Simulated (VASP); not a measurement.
# Cd2SeS (P1) in VASP: a series of runs

Runs on Cd2SeS. Level: PBEsol. Tasks: single point.

Program: VASP 6.6.1. These are calculated values, not measurements. Logs are shortened: lines on timing, memory, paths and dates and some standing lists are left out, and cuts for length are marked.

### Step 1. The cell of the first run

The typed cell holds 4 atoms: a = 4.358 Å, b = 4.209 Å, c = 6.837 Å, α = 87.37°, β = 93.49°, γ = 119.57°.

### Step 2. Single point, PBEsol

The input, INCAR:

```
SYSTEM = Cd2SeS
PREC = Accurate
ENCUT = 500
EDIFF = 1E-6
ISMEAR = 0
SIGMA = 0.01
LREAL = .False.
LASPH = .True.
NELM = 120
ALGO = Normal
ISIF = 2
LWAVE = .False.
LCHARG = .False.
GGA = PS
NBANDS = 26
GGA_COMPAT = .False.
```

The input, KPOINTS:

```
regular mesh
0
Gamma
  4 4 2
  0 0 0
```

The input, POSCAR:

```
Cd2SeS
1.0
    4.3556263304      0.0602791985     -0.1304618360
   -2.1256054692      3.6320962491      0.0962690147
   -0.2127342564      0.0584422703      6.8336324996
Cd Se S
2 1 1
Direct
    0.9865900000      0.9991500000      0.4889100000
    0.3225600000      0.6646900000      0.0093000000
    0.3293700000      0.6575400000      0.6313400000
    0.9847200000      0.0130200000      0.1251600000
```

Potentials or basis: VASP PAW PBE potentials, release 64 (Cd, Se, S).

The run is started by

```bash
cat potpaw_PBE.64/Cd/POTCAR potpaw_PBE.64/Se/POTCAR potpaw_PBE.64/S/POTCAR > POTCAR
mpirun -np 1 vasp_std > vasp.out
```

OUTCAR:

```text
SYSTEM = Cd2SeS
   PREC = Accurate
   ENCUT = 500
   EDIFF = 1E-6
   ISMEAR = 0
   LREAL = .False.
   LASPH = .True.
   NELM = 120
   ISIF = 2
   GGA = PS

 ion  position               nearest neighbor table
   1  0.987  0.999  0.489-   4 2.48   3 2.62   3 2.66   3 2.71
   2  0.323  0.665  0.009-   4 2.51   3 2.59   4 2.60   4 2.71
   3  0.329  0.658  0.631-   2 2.59   1 2.62   1 2.66   1 2.71
   4  0.985  0.013  0.125-   1 2.48   2 2.51   2 2.60   2 2.71

  LATTYP: Found a triclinic cell.
 ALAT       =     4.2094642767
 B/A-ratio  =     3.8651369888
 C/A-ratio  =     1.0352853334
 COS(alpha) =     0.0005384371
 COS(beta)  =     0.4934339636
 COS(gamma) =     0.7898646552

  Lattice vectors:

 A1 = (   2.1256054692,  -3.6320962491,  -0.0962690147)
 A2 = (   0.0039034724, -14.7073856637,  -6.9577848864)
 A3 = (   4.3556263304,   0.0602791985,  -0.1304618360)

Analysis of symmetry for initial positions (statically):
=====================================================================
 Subroutine PRICEL returns:
 Original cell was already a primitive cell.

 Routine SETGRP: Setting up the symmetry group for a
 triclinic supercell.

 Subroutine GETGRP returns: Found  1 space group operations
 (whereof  1 operations were pure point group operations)
 out of a pool of  2 trial point group operations.

The static configuration has the point symmetry C_1 .

Analysis of symmetry for dynamics (positions and initial velocities):
=====================================================================
 Subroutine PRICEL returns:
 Original cell was already a primitive cell.

 Routine SETGRP: Setting up the symmetry group for a
 triclinic supercell.

 Subroutine GETGRP returns: Found  1 space group operations
 (whereof  1 operations were pure point group operations)
 out of a pool of  2 trial point group operations.

The dynamic configuration has the point symmetry C_1 .

 Subroutine INISYM returns: Found  1 space group operations
 (whereof  1 operations are pure point group operations),
 and found     1 'primitive' translations

----------------------------------------------------------------------------------------

                                     Primitive cell

  volume of cell :     108.8737

  direct lattice vectors                    reciprocal lattice vectors
     4.355626330  0.060279198 -0.130461836     0.227922695  0.133228945  0.005955948
    -2.125605469  3.632096249  0.096269015    -0.003853552  0.273132985 -0.002455838
    -0.212734256  0.058442270  6.833632500     0.004405591 -0.001304277  0.146483359

  length of vectors
     4.357996627  4.209464277  6.837192736     0.264072301  0.273171207  0.146555399

  position of ions in fractional coordinates (direct lattice)
     0.986590000  0.999150000  0.488910000
     0.322560000  0.664690000  0.009300000
     0.329370000  0.657540000  0.631340000
     0.984720000  0.013020000  0.125160000

  ion indices of the primitive-cell ions
   primitive index   ion index
                 1           1
                 2           2
                 3           3
                 4           4

----------------------------------------------------------------------------------------

 KPOINTS: regular mesh

Automatic generation of k-mesh.
 Grid dimensions read from file:
 generate k-points for:    4    4    2

 Generating k-lattice:

  Cartesian coordinates                     Fractional coordinates (reciprocal lattice)
     0.056980674  0.033307236  0.001488987     0.250000000  0.000000000  0.000000000
    -0.000963388  0.068283246 -0.000613959     0.000000000  0.250000000 -0.000000000
     0.002202796 -0.000652139  0.073241680     0.000000000 -0.000000000  0.500000000

  Length of vectors
     0.066018075  0.068292802  0.073277699

  Shift w.r.t. Gamma in fractional coordinates (k-lattice)
     0.000000000  0.000000000  0.000000000

 Subroutine IBZKPT returns following result:
 ===========================================

 Found     20 irreducible k-points:

 Following reciprocal coordinates:
            Coordinates               Weight
  0.000000  0.000000  0.000000      1.000000
  0.250000 -0.000000  0.000000      2.000000
  0.500000 -0.000000  0.000000      1.000000
 -0.000000  0.250000 -0.000000      2.000000
  0.250000  0.250000  0.000000      2.000000
  0.500000  0.250000  0.000000      2.000000
[... 12 lines left out ...]
  0.250000  0.500000  0.500000      2.000000
  0.500000  0.500000  0.500000      1.000000
   k-points           NKPTS =     20   k-points in BZ     NKDIM =     20   number of bands    NBANDS=     26
   number of dos      NEDOS =    301   number of ions     NIONS =      4
   total plane-waves  NPLWV =  51200
   dimension x,y,z NGX =    32 NGY =   32 NGZ =   50
   dimension x,y,z NGXF=    64 NGYF=   64 NGZF=  100
   ions per type =               2   1   1
   NGX,Y,Z   is equivalent  to a cutoff of  12.21, 12.64, 12.16 a.u.
   NGXF,Y,Z  is equivalent  to a cutoff of  24.41, 25.28, 24.31 a.u.
 SYSTEM =  Cd2SeS
   PREC   = accura    normal or accurate (medium, high low for compatibility)
   ISTART =      0    job   : 0-new  1-cont  2-samecut
   ICHARG =      2    charge: 1-file 2-atom 10-const
   ISPIN  =      1    spin polarized calculation?
   LNONCOLLINEAR =      F non collinear calculations
   LSORBIT =      F    spin-orbit coupling
   LASPH  =      T    aspherical Exc in radial PAW
   ENCUT  =  500.0 eV  36.75 Ry    6.06 a.u.   7.95  7.67 12.47*2*pi/ulx,y,z
   NELM   =    120;   NELMIN=  2; NELMDL= -5     # of ELM steps
   EDIFF  = 0.1E-05   stopping-criterion for ELM
   LREAL  =      F    real-space projection
   EDIFFG = 0.1E-04   stopping-criterion for IOM
   NSW    =      0    number of steps for IOM
   IBRION =     -1    ionic relax: 0-MD 1-quasi-New 2-CG
   NFREE  =      0    steps in history (QN), initial steepest desc. (CG)
   ISIF   =      2    stress and relaxation
   ISYM   =      2    0-nonsym 1-usesym 2-fastsym
   POTIM  = 0.5000    time-step for ionic-motion
   TEBEG  =    0.0;   TEEND  =   0.0 temperature during run
   PSTRESS=    0.0 pullay stress
   NELECT =      36.0000    total number of electrons
   NUPDOWN=      -1.0000    fix difference up-down
   EMIN   =  10.00;   EMAX   =-10.00  energy-range for DOS
   EFERMI =   0.00;   METHOD = LEGACY
   ISMEAR =     0;   SIGMA  =   0.01  broadening in eV -4-tet -1-fermi 0-gaus
   EFERMI_NEDOS =   21; number of points for ismear=-14 and -15
   IALGO  =     38    algorithm
   IMIX   =      4    mixing-type and parameters
     AMIX     =   0.40;   BMIX     =  1.00
     AMIX_MAG =   1.60;   BMIX_MAG =  1.00
  volume/ion in A,a.u.               =      27.22       183.68
  Fermi-wavevector in a.u.,A,eV,Ry     =   1.132056  2.139276 17.436566  1.281551
  Thomas-Fermi vector in A             =   2.268757
   LORBIT       =      0    0 simple, 1 ext, 2 COOP (PROOUT), +10 PAW based schemes
   GGA     = PS    functional components
   LHFCALC =     F    Hartree Fock is set to
   AEXX    =    0.0000 exact exchange contribution
   IVDW    =     0    specifies the selected vdW correction
   LEPSILON=     F    determine dielectric tensor
   LRPA    =     F    only Hartree local field effects (RPA)
 non-spin polarized calculation
 Gauss-broadening in eV      SIGMA  =   0.01
  energy-cutoff  :      500.00
  volume of cell :      108.87
 maximum number of plane-waves:      2778
   NGX = 15   NGY = 15   NGZ = 25

 number of electron      35.9999994 magnetization

 Free energy of the ion-electron system (eV)
  ---------------------------------------------------
  ext. energy  EPLUGINS =         0.00000000
  ---------------------------------------------------
  free energy    TOTEN  =       -12.81760282 eV

  energy without entropy =      -12.81760282  energy(sigma->0) =      -12.81760282

 E-fermi :   1.0191     XC(G=0):  -9.0901

 val. band max:        0.9300550963   @ k =   0.0000   0.0000   0.0000
 cond. band min:       1.4927869660   @ k =   0.0000   0.0000   0.0000
 fundamental gap:      0.5627318698
 Fermi energy:         1.0190748018

 k-point     1 :       0.0000    0.0000    0.0000
  band No.  band energies     occupation
      1     -11.5688      2.00000
      2     -11.1442      2.00000
      3      -7.0214      2.00000
      4      -6.9840      2.00000
      5      -6.9194      2.00000
      6      -6.8108      2.00000
[... 18 lines left out ...]
     25       8.2376      0.00000
     26       8.5435      0.00000

 k-point     2 :       0.2500   -0.0000    0.0000
  band No.  band energies     occupation
      1     -11.4064      2.00000
      2     -11.0889      2.00000
      3      -6.9688      2.00000
      4      -6.9055      2.00000
      5      -6.8324      2.00000
      6      -6.7484      2.00000
[... 18 lines left out ...]
     25       8.4165      0.00000
     26       8.8003      0.00000

 k-point     3 :       0.5000   -0.0000    0.0000
  band No.  band energies     occupation
      1     -11.2120      2.00000
      2     -11.0610      2.00000
      3      -6.9225      2.00000
      4      -6.8692      2.00000
      5      -6.7338      2.00000
      6      -6.6963      2.00000
[... 18 lines left out ...]
     25       8.9159      0.00000
     26      10.2842      0.00000

 k-point     4 :      -0.0000    0.2500   -0.0000
  band No.  band energies     occupation
      1     -11.3884      2.00000
      2     -11.0805      2.00000
      3      -6.9354      2.00000
      4      -6.8962      2.00000
      5      -6.8433      2.00000
      6      -6.7626      2.00000
[... 18 lines left out ...]
     25       8.5861      0.00000
     26       8.7763      0.00000

 k-point     5 :       0.2500    0.2500    0.0000
  band No.  band energies     occupation
      1     -11.1931      2.00000
      2     -11.0566      2.00000
      3      -6.8942      2.00000
      4      -6.8561      2.00000
      5      -6.7646      2.00000
      6      -6.6860      2.00000
[... 18 lines left out ...]
     25       8.3497      0.00000
     26       9.6683      0.00000

 k-point     6 :       0.5000    0.2500    0.0000
  band No.  band energies     occupation
      1     -11.2131      2.00000
      2     -11.0547      2.00000
      3      -6.9318      2.00000
      4      -6.8763      2.00000
      5      -6.7532      2.00000
      6      -6.7074      2.00000
[... 311 lines left out ...]
 k-point    17 :      -0.2500    0.2500    0.5000
  band No.  band energies     occupation
      1     -11.2668      2.00000
      2     -11.2062      2.00000
      3      -6.9437      2.00000
      4      -6.9034      2.00000
      5      -6.8493      2.00000
      6      -6.7649      2.00000
[... 18 lines left out ...]
     25       8.1480      0.00000
     26       8.2408      0.00000

 k-point    18 :       0.0000    0.5000    0.5000
  band No.  band energies     occupation
      1     -11.1274      2.00000
      2     -11.0735      2.00000
      3      -6.8931      2.00000
      4      -6.8515      2.00000
      5      -6.7677      2.00000
      6      -6.7017      2.00000
[... 18 lines left out ...]
     25       8.7841      0.00000
     26       8.9716      0.00000

 k-point    19 :       0.2500    0.5000    0.5000
  band No.  band energies     occupation
      1     -11.1357      2.00000
      2     -11.0851      2.00000
      3      -6.8957      2.00000
      4      -6.8415      2.00000
      5      -6.8141      2.00000
      6      -6.7188      2.00000
[... 18 lines left out ...]
     25       8.3450      0.00000
     26       8.6427      0.00000

 k-point    20 :       0.5000    0.5000    0.5000
  band No.  band energies     occupation
      1     -11.1431      2.00000
      2     -11.0951      2.00000
      3      -6.9192      2.00000
      4      -6.8825      2.00000
      5      -6.8429      2.00000
      6      -6.7134      2.00000
[... 18 lines left out ...]
     25       8.7956      0.00000
     26       8.8428      0.00000

------------------------ aborting loop because EDIFF is reached ----------------------------------------

  FORCE on cell =-STRESS in cart. coord.  units (eV):
  Direction    XX          YY          ZZ          XY          YZ          ZX
  --------------------------------------------------------------------------------------
  -------------------------------------------------------------------------------------
  Total       -2.3391850     -0.2658119      0.6776074     -0.1895261     -0.2084446      0.7141316
  in kB      -34.4232774     -3.9116693      9.9716214     -2.7890527     -3.0674562     10.5091085
  external PRESSURE =      -9.4544418 kB  Pullay stress =       0.0000000 kB

 VOLUME and BASIS-vectors are now :
 -----------------------------------------------------------------------------
  energy-cutoff  :      500.00
  volume of cell :      108.87
      direct lattice vectors                 reciprocal lattice vectors
     4.355626330  0.060279198 -0.130461836     0.227922695  0.133228945  0.005955948
    -2.125605469  3.632096249  0.096269015    -0.003853552  0.273132985 -0.002455838
    -0.212734256  0.058442270  6.833632500     0.004405591 -0.001304277  0.146483359

 POSITION                                       TOTAL-FORCE (eV/Angst)
 -----------------------------------------------------------------------------------
      2.06941      3.71705      3.30851        -0.072961     -0.186594      0.305411
     -0.00990      2.43421      0.08546        -0.167305      0.353561      0.287960
     -0.09737      2.44500      4.33468         0.083295      0.255411     -0.357999
      4.23477      0.11396      0.72808         0.156971     -0.422378     -0.235371
 -----------------------------------------------------------------------------------
    total drift:                                0.000006     -0.000226     -0.000476

  FREE ENERGIE OF THE ION-ELECTRON SYSTEM (eV)
  ---------------------------------------------------
  free  energy   TOTEN  =       -12.8176028232 eV

  energy  without entropy=      -12.8176028232  energy(sigma->0) =      -12.81760282
```

Run time: 55 s. Hardware: 1 thread of Intel Xeon 8481C, shared host; peak memory 0.23 GiB.

Results:

| Item | Value |
| --- | --- |
| Free energy | -12.8176 eV |
| Pressure | -0.9 GPa |
| Largest force | 0.508 eV/Å |
| Band gap on the k mesh | 0.56 eV |

Forces in eV/Å, atoms in the order of the input:
```
Cd  -0.073 -0.187  0.305
Cd  -0.167  0.354  0.288
Se   0.083  0.255 -0.358
S    0.157 -0.422 -0.235
```

Caveat: the k points lie up to 0.46 Å⁻¹ apart; semilocal functionals underestimate gaps, and a narrow one can read as zero; the PAW data sets were made with another functional, which shifts forces and pressure a little.

### Step 3. Single point, PBEsol

This run uses another cell than the first one, of 27.49 Å³/atom.

The input, INCAR:

```
SYSTEM = Cd2SeS
ALGO = Normal ; EDIFF = 1E-6
ENCUT = 500 ; GGA = PS
GGA_COMPAT = .FALSE. ; ISIF = 2
ISMEAR = 0 ; LASPH = .TRUE.
LCHARG = .TRUE. ; LELF = .TRUE.
LREAL = .FALSE. ; LVHAR = .TRUE.
LWAVE = .FALSE. ; NBANDS = 26
NELM = 120 ; PREC = Accurate
SIGMA = 0.01
```

The input, KPOINTS:

```
k-points
0
G
  4 4 2
  0 0 0
```

The input, POSCAR:

```
Cd2SeS
1.0
    4.3701694310      0.0604804661     -0.1308974380
   -2.1327027020      3.6442235386      0.0965904495
   -0.2134445597      0.0586374045      6.8564494719
Cd Se S
2 1 1
Direct
    0.9865900000      0.9991500000      0.4889100000
    0.3225600000      0.6646900000      0.0093000000
    0.3293700000      0.6575400000      0.6313400000
    0.9847200000      0.0130200000      0.1251600000
```

Potentials or basis: VASP PAW PBE potentials, release 64 (Cd, Se, S).

The run is started by

```bash
cat potpaw_PBE.64/Cd/POTCAR potpaw_PBE.64/Se/POTCAR potpaw_PBE.64/S/POTCAR > POTCAR
mpirun -np 1 vasp_std > vasp.out
```

It took 87 s on 1 thread of Intel Xeon (Emerald Rapids), shared host; peak memory 0.23 GiB.

It converged, with:

```
Free energy            : -12.8096 eV
Pressure               : -1.4 GPa
Largest force          : 0.481 eV/Å
Band gap on the k mesh : 0.54 eV
```

Forces on the atoms (eV/Å):
```
Cd  -0.063 -0.176  0.294
Cd  -0.158  0.333  0.271
Se   0.072  0.246 -0.350
S    0.149 -0.403 -0.215
```

Stress tensor (GPa, compression positive):
```
-3.82 -0.29  1.03
-0.29 -0.90 -0.30
 1.03 -0.30  0.40
```

Levels at points of the mesh, in eV from the valence-band top:
```csv
k point,band 15,band 16,band 17,band 18,band 19,band 20,band 21,band 22
"(0.00, 0.00, 0.00)",-0.91,-0.25,-0.10,0.00,0.54,2.17,5.71,5.95
"(0.50, 0.00, 0.00)",-2.79,-1.85,-1.47,-0.62,3.21,3.55,4.75,5.89
"(0.00, 0.50, 0.00)",-2.65,-2.08,-1.56,-0.83,3.02,3.23,4.90,6.00
"(0.50, 0.50, 0.00)",-2.74,-2.07,-1.32,-0.76,2.92,3.21,4.49,6.03
"(0.00, 0.00, 0.50)",-0.99,-0.73,-0.34,-0.23,2.11,2.41,5.54,5.79
"(0.50, 0.00, 0.50)",-1.60,-1.52,-1.24,-1.02,2.87,3.08,4.65,5.23
"(0.00, 0.50, 0.50)",-1.76,-1.49,-1.28,-1.21,2.76,2.82,4.75,5.09
"(0.50, 0.50, 0.50)",-1.73,-1.66,-1.24,-1.18,2.87,2.95,4.67,5.05
```

Caveat: the k points lie up to 0.46 Å⁻¹ apart; semilocal functionals underestimate gaps, and a narrow one can read as zero; the PAW data sets were made with another functional, which shifts forces and pressure a little.

[end of part 1 of 2]
